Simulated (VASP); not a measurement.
# VOs (P-6m2) in VASP: notebook, part 2 of 2

VASP 6.6.1. Earlier steps stand in the parts before.

## Step 3: Single point, PBEsol

INCAR reads:

```
SYSTEM = VOs
PREC     = Accurate       ! precision mode
ENCUT    = 520            ! plane-wave cutoff, eV
EDIFF    = 1E-6           ! SCF threshold, eV
ISMEAR   = 0              ! smearing method
SIGMA    = 0.15           ! smearing width, eV
LREAL    = .False.        ! projectors in reciprocal space
LASPH    = .True.         ! aspherical terms in the spheres
NELM     = 80             ! most SCF steps
ALGO     = Fast           ! electronic algorithm
ISIF     = 2              ! what is computed and relaxed
LWAVE    = .False.        ! write WAVECAR
LCHARG   = .False.        ! write CHGCAR
GGA      = PS             ! functional
NBANDS   = 18             ! bands
```

KPOINTS reads:

```
regular mesh
0
Gamma
  21 21 12
  0 0 0
```

POSCAR reads:

```
VOs
1.0
    2.8012716696      0.0000000000      0.0000000000
   -1.4006358348      2.4259724287      0.0000000000
    0.0000000000      0.0000000000      4.1437030117
V Os
1 1
Direct
    0.6666666667      0.3333333333      0.0000000000
    0.0000000000      0.0000000000      0.5000000000
```

Potentials or basis: VASP PAW PBE potentials, release 64 (V_sv, Os).

On the command line:

```sh
$ cat potpaw_PBE.64/V_sv/POTCAR potpaw_PBE.64/Os/POTCAR > POTCAR
$ mpirun -np 1 vasp_std > vasp.out
```

OUTCAR:

```text
SYSTEM = VOs
   PREC = Accurate
   ENCUT = 520
   EDIFF = 1E-6
   ISMEAR = 0
   LREAL = .False.
   LASPH = .True.
   NELM = 80
   ISIF = 2
   GGA = PS

 ion  position               nearest neighbor table
   1  0.667  0.333  0.000-   2 2.63   2 2.63   2 2.63   2 2.63   2 2.63   2 2.63
   2  0.000  0.000  0.500-   1 2.63   1 2.63   1 2.63   1 2.63   1 2.63   1 2.63

  LATTYP: Found a hexagonal cell.
 ALAT       =     2.8012716696
 C/A-ratio  =     1.4792221178

  Lattice vectors:

 A1 = (   2.8012716696,   0.0000000000,   0.0000000000)
 A2 = (  -1.4006358348,   2.4259724287,   0.0000000000)
 A3 = (   0.0000000000,   0.0000000000,   4.1437030117)

Analysis of symmetry for initial positions (statically):
=====================================================================
 Subroutine PRICEL returns:
 Original cell was already a primitive cell.

 Routine SETGRP: Setting up the symmetry group for a
 hexagonal supercell.

 Subroutine GETGRP returns: Found 12 space group operations
 (whereof 12 operations were pure point group operations)
 out of a pool of 24 trial point group operations.

The static configuration has the point symmetry D_3h.

Analysis of symmetry for dynamics (positions and initial velocities):
=====================================================================
 Subroutine PRICEL returns:
 Original cell was already a primitive cell.

 Routine SETGRP: Setting up the symmetry group for a
 hexagonal supercell.

 Subroutine GETGRP returns: Found 12 space group operations
 (whereof 12 operations were pure point group operations)
 out of a pool of 24 trial point group operations.

The dynamic configuration has the point symmetry D_3h.

 Subroutine INISYM returns: Found 12 space group operations
 (whereof 12 operations are pure point group operations),
 and found     1 'primitive' translations

----------------------------------------------------------------------------------------

                                     Primitive cell

  volume of cell :      28.1598

  direct lattice vectors                    reciprocal lattice vectors
     2.801271670  0.000000000  0.000000000     0.356980728  0.206102919  0.000000000
    -1.400635835  2.425972429  0.000000000     0.000000000  0.412205839  0.000000000
     0.000000000  0.000000000  4.143703012     0.000000000  0.000000000  0.241330037

  length of vectors
     2.801271670  2.801271670  4.143703012     0.412205839  0.412205839  0.241330037

  position of ions in fractional coordinates (direct lattice)
     0.666666667  0.333333333  0.000000000
     0.000000000  0.000000000  0.500000000

  ion indices of the primitive-cell ions
   primitive index   ion index
                 1           1
                 2           2

----------------------------------------------------------------------------------------

 KPOINTS: regular mesh

Automatic generation of k-mesh.
 Grid dimensions read from file:
 generate k-points for:   21   21   12

 Generating k-lattice:

  Cartesian coordinates                     Fractional coordinates (reciprocal lattice)
     0.016999082  0.009814425  0.000000000     0.047619048  0.000000000  0.000000000
     0.000000000  0.019628849  0.000000000     0.000000000  0.047619048  0.000000000
     0.000000000  0.000000000  0.020110836     0.000000000  0.000000000  0.083333333

  Length of vectors
     0.019628849  0.019628849  0.020110836

  Shift w.r.t. Gamma in fractional coordinates (k-lattice)
     0.000000000  0.000000000  0.000000000

 Subroutine IBZKPT returns following result:
 ===========================================

 Found    336 irreducible k-points:

 Following reciprocal coordinates:
            Coordinates               Weight
  0.000000  0.000000  0.000000      1.000000
  0.047619  0.000000  0.000000      6.000000
  0.095238  0.000000  0.000000      6.000000
  0.142857  0.000000  0.000000      6.000000
  0.190476  0.000000  0.000000      6.000000
  0.238095  0.000000  0.000000      6.000000
[... 16 lines left out ...]
  0.142857  0.095238  0.000000     12.000000
  0.190476  0.095238  0.000000     12.000000
 [... further k-points ...]
   k-points           NKPTS =    336   k-points in BZ     NKDIM =    336   number of bands    NBANDS=     18
   number of dos      NEDOS =    301   number of ions     NIONS =      2
   total plane-waves  NPLWV =  18432
   dimension x,y,z NGX =    24 NGY =   24 NGZ =   32
   dimension x,y,z NGXF=    48 NGYF=   48 NGZF=   64
   ions per type =               1   1
   NGX,Y,Z   is equivalent  to a cutoff of  14.24, 14.24, 12.84 a.u.
   NGXF,Y,Z  is equivalent  to a cutoff of  28.49, 28.49, 25.68 a.u.
 SYSTEM =  VOs
   PREC   = accura    normal or accurate (medium, high low for compatibility)
   ISTART =      0    job   : 0-new  1-cont  2-samecut
   ICHARG =      2    charge: 1-file 2-atom 10-const
   ISPIN  =      1    spin polarized calculation?
   LNONCOLLINEAR =      F non collinear calculations
   LSORBIT =      F    spin-orbit coupling
   LASPH  =      T    aspherical Exc in radial PAW
   ENCUT  =  520.0 eV  38.22 Ry    6.18 a.u.   5.21  5.21  7.70*2*pi/ulx,y,z
   NELM   =     80;   NELMIN=  2; NELMDL= -5     # of ELM steps
   EDIFF  = 0.1E-05   stopping-criterion for ELM
   LREAL  =      F    real-space projection
   EDIFFG = 0.1E-04   stopping-criterion for IOM
   NSW    =      0    number of steps for IOM
   IBRION =     -1    ionic relax: 0-MD 1-quasi-New 2-CG
   NFREE  =      0    steps in history (QN), initial steepest desc. (CG)
   ISIF   =      2    stress and relaxation
   ISYM   =      2    0-nonsym 1-usesym 2-fastsym
   POTIM  = 0.5000    time-step for ionic-motion
   TEBEG  =    0.0;   TEEND  =   0.0 temperature during run
   PSTRESS=    0.0 pullay stress
   NELECT =      21.0000    total number of electrons
   NUPDOWN=      -1.0000    fix difference up-down
   EMIN   =  10.00;   EMAX   =-10.00  energy-range for DOS
   EFERMI =   0.00;   METHOD = LEGACY
   ISMEAR =     0;   SIGMA  =   0.15  broadening in eV -4-tet -1-fermi 0-gaus
   EFERMI_NEDOS =   21; number of points for ismear=-14 and -15
   IALGO  =     68    algorithm
   IMIX   =      4    mixing-type and parameters
     AMIX     =   0.40;   BMIX     =  1.00
     AMIX_MAG =   1.60;   BMIX_MAG =  1.00
  volume/ion in A,a.u.               =      14.08        95.02
  Fermi-wavevector in a.u.,A,eV,Ry     =   1.484584  2.805456 29.987088  2.203989
  Thomas-Fermi vector in A             =   2.598102
   LORBIT       =      0    0 simple, 1 ext, 2 COOP (PROOUT), +10 PAW based schemes
   GGA     = PS    functional components
   LHFCALC =     F    Hartree Fock is set to
   AEXX    =    0.0000 exact exchange contribution
   IVDW    =     0    specifies the selected vdW correction
   LEPSILON=     F    determine dielectric tensor
   LRPA    =     F    only Hartree local field effects (RPA)
 non-spin polarized calculation
 RMM-DIIS sequential band-by-band and
 Gauss-broadening in eV      SIGMA  =   0.15
  energy-cutoff  :      520.00
  volume of cell :       28.16
 maximum number of plane-waves:       772
 NGX is ok and might be reduce to    24
   NGX = 11   NGY = 11   NGZ = 15

 number of electron      21.0000000 magnetization

 Free energy of the ion-electron system (eV)
  ---------------------------------------------------
  ext. energy  EPLUGINS =         0.00000000
  ---------------------------------------------------
  free energy    TOTEN  =       -21.81840249 eV

  energy without entropy =      -21.77691888  energy(sigma->0) =      -21.79766068

 E-fermi :   9.0901     XC(G=0): -13.4603

 val. band max:        9.0862854476   @ k =   0.1905   0.0952   0.2500
 cond. band min:       9.0918403208   @ k =   0.4286   0.0476   0.4167
 fundamental gap:      0.0055548731
 Fermi energy:         9.0900986687

 k-point     1 :       0.0000    0.0000    0.0000
  band No.  band energies     occupation
      1     -54.7698      2.00000
      2     -28.7220      2.00000
      3     -28.4841      2.00000
      4     -28.4841      2.00000
      5       0.1173      2.00000
      6       3.6684      2.00000
[... 10 lines left out ...]
     17      19.3643      0.00000
     18      23.9353      0.00000
[... 463 lines left out ...]
 k-point    24 :       0.1905    0.0952    0.0000
  band No.  band energies     occupation
      1     -54.7330      2.00000
      2     -28.7076      2.00000
      3     -28.6978      2.00000
      4     -28.5466      2.00000
      5       2.1803      2.00000
      6       4.6820      2.00000
[... 10 lines left out ...]
     17      19.0359      0.00000
     18      22.2932      0.00000

 [... further k-points ...]

------------------------ aborting loop because EDIFF is reached ----------------------------------------

  FORCE on cell =-STRESS in cart. coord.  units (eV):
  Direction    XX          YY          ZZ          XY          YZ          ZX
  --------------------------------------------------------------------------------------
  -------------------------------------------------------------------------------------
  Total       -2.1141851     -2.1141851     -0.7270881      0.0000000      0.0000000      0.0000000
  in kB     -120.2884342   -120.2884342    -41.3683242      0.0000000      0.0000000      0.0000000
  external PRESSURE =     -93.9817308 kB  Pullay stress =       0.0000000 kB

 VOLUME and BASIS-vectors are now :
 -----------------------------------------------------------------------------
  energy-cutoff  :      520.00
  volume of cell :       28.16
      direct lattice vectors                 reciprocal lattice vectors
     2.801271670  0.000000000  0.000000000     0.356980728  0.206102919  0.000000000
    -1.400635835  2.425972429  0.000000000     0.000000000  0.412205839  0.000000000
     0.000000000  0.000000000  4.143703012     0.000000000  0.000000000  0.241330037

 POSITION                                       TOTAL-FORCE (eV/Angst)
 -----------------------------------------------------------------------------------
      1.40064      0.80866      0.00000        -0.000000      0.000000      0.000000
      0.00000      0.00000      2.07185         0.000000      0.000000      0.000000
 -----------------------------------------------------------------------------------
    total drift:                               -0.000000      0.000000      0.000000

  FREE ENERGIE OF THE ION-ELECTRON SYSTEM (eV)
  ---------------------------------------------------
  free  energy   TOTEN  =       -21.8184024909 eV

  energy  without entropy=      -21.7769188775  energy(sigma->0) =      -21.79766068
```

It took 51 s on 1 thread of Intel Xeon 6975P-C (Granite Rapids), shared host; peak memory 0.29 GiB.

Results:

```
Free energy            : -21.8184 eV
Pressure               : -9.4 GPa
Band gap on the k mesh : zero (an odd number of electrons rules out a gap without spin polarisation)
```

Levels at points of the mesh, in eV from the Fermi level:
| k point | band 7 | band 8 | band 9 | band 10 | band 11 | band 12 | band 13 | band 14 |
| --- | --- | --- | --- | --- | --- | --- | --- | --- |
| (0.00, 0.00, 0.00) | -2.14 | -2.14 | -0.43 | -0.43 | 0.01 | 0.28 | 0.28 | 1.52 |
| (0.00, 0.00, 0.50) | -2.45 | -2.45 | -2.28 | -1.08 | -1.08 | -0.37 | 1.99 | 1.99 |

Caveat: the cell stands under tension; the PAW data sets were made with another functional, which shifts forces and pressure a little; spin-orbit coupling is left out, which moves the levels of the heavy elements.

## Step 4: Single point, PBEsol

INCAR reads:

```
PREC     = Accurate       # precision mode
ENCUT    = 520            # plane-wave cutoff, eV
EDIFF    = 1E-6           # SCF threshold, eV
ISMEAR   = 0              # smearing method
SIGMA    = 0.15           # smearing width, eV
LREAL    = F              # projectors in reciprocal space
LASPH    = T              # aspherical terms in the spheres
NELM     = 60             # most SCF steps
ALGO     = Fast           # electronic algorithm
ISIF     = 2              # what is computed and relaxed
LWAVE    = F              # write WAVECAR
LCHARG   = T              # write CHGCAR
GGA      = PS             # functional
LELF     = T              # ELF
LVHAR    = T            
NBANDS   = 18             # bands
```

KPOINTS reads:

```
Automatic mesh
0
Gamma
  21 21 12
```

POSCAR reads:

```
VOs
1.0
    2.5320047884      0.0000000000      0.0000000000
   -1.2660023942      2.1927804693      0.0000000000
    0.0000000000      0.0000000000      5.0718924284
V Os
1 1
Direct
    0.6666666667      0.3333333333      0.0000000000
    0.0000000000      0.0000000000      0.5000000000
```

On the command line:

```sh
$ cat potpaw_PBE.64/V_sv/POTCAR potpaw_PBE.64/Os/POTCAR > POTCAR
$ mpirun -np 1 vasp_std > vasp.out
```

It took 65 s on 1 thread of Intel Xeon 6975P-C (Granite Rapids), shared host; peak memory 0.29 GiB.

Results (log left out):

| Quantity | Value |
| --- | --- |
| Free energy | -20.9974 eV |
| Pressure | 5.3 GPa |
| Band gap on the k mesh | zero (an odd number of electrons rules out a gap without spin polarisation) |

Stress tensor (GPa, compression positive):
```
 27.62   0.00   0.00
  0.00  27.62   0.00
  0.00   0.00 -39.28
```

Levels at points of the mesh, in eV from the Fermi level:
| k point | band 9 | band 10 | band 11 | band 12 | band 13 | band 14 |
| --- | --- | --- | --- | --- | --- | --- |
| (0.00, 0.00, 0.00) | -2.41 | -1.61 | 0.38 | 0.38 | 1.29 | 1.29 |
| (0.00, 0.00, 0.50) | -2.61 | -1.84 | 0.22 | 0.22 | 1.68 | 1.68 |

Caveat: the cell stands under pressure; the PAW data sets were made with another functional, which shifts forces and pressure a little; spin-orbit coupling is left out, which moves the levels of the heavy elements.

## Step 5: Summary

| cell | gap on the mesh (eV) | pressure (GPa) |
| --- | --- | --- |
| a = 2.677, b = 2.677, c = 4.537 Å, angles 90.0, 90.0, 120.0°, 2 atoms | none | -9.0 |
| a = 2.801, b = 2.801, c = 4.144 Å, angles 90.0, 90.0, 120.0°, 2 atoms | none | -9.4 |
| a = 2.532, b = 2.532, c = 5.072 Å, angles 90.0, 90.0, 120.0°, 2 atoms | none | 5.3 |

Alike in all rows: task single point; level PBEsol; potentials or basis VASP PAW PBE potentials, release 64 (V_sv, Os); no spin polarisation; k mesh 21 × 21 × 12; cutoff (eV) 520; smearing gaussian 0.15 eV.

Caveats: the PAW data sets were made with another functional, which shifts forces and pressure a little; spin-orbit coupling is left out, which moves the levels of the heavy elements; the cell stands under tension (at least some runs); the cell stands under pressure (at least some runs).

Absolute energies hang on the potentials; compare differences alone.
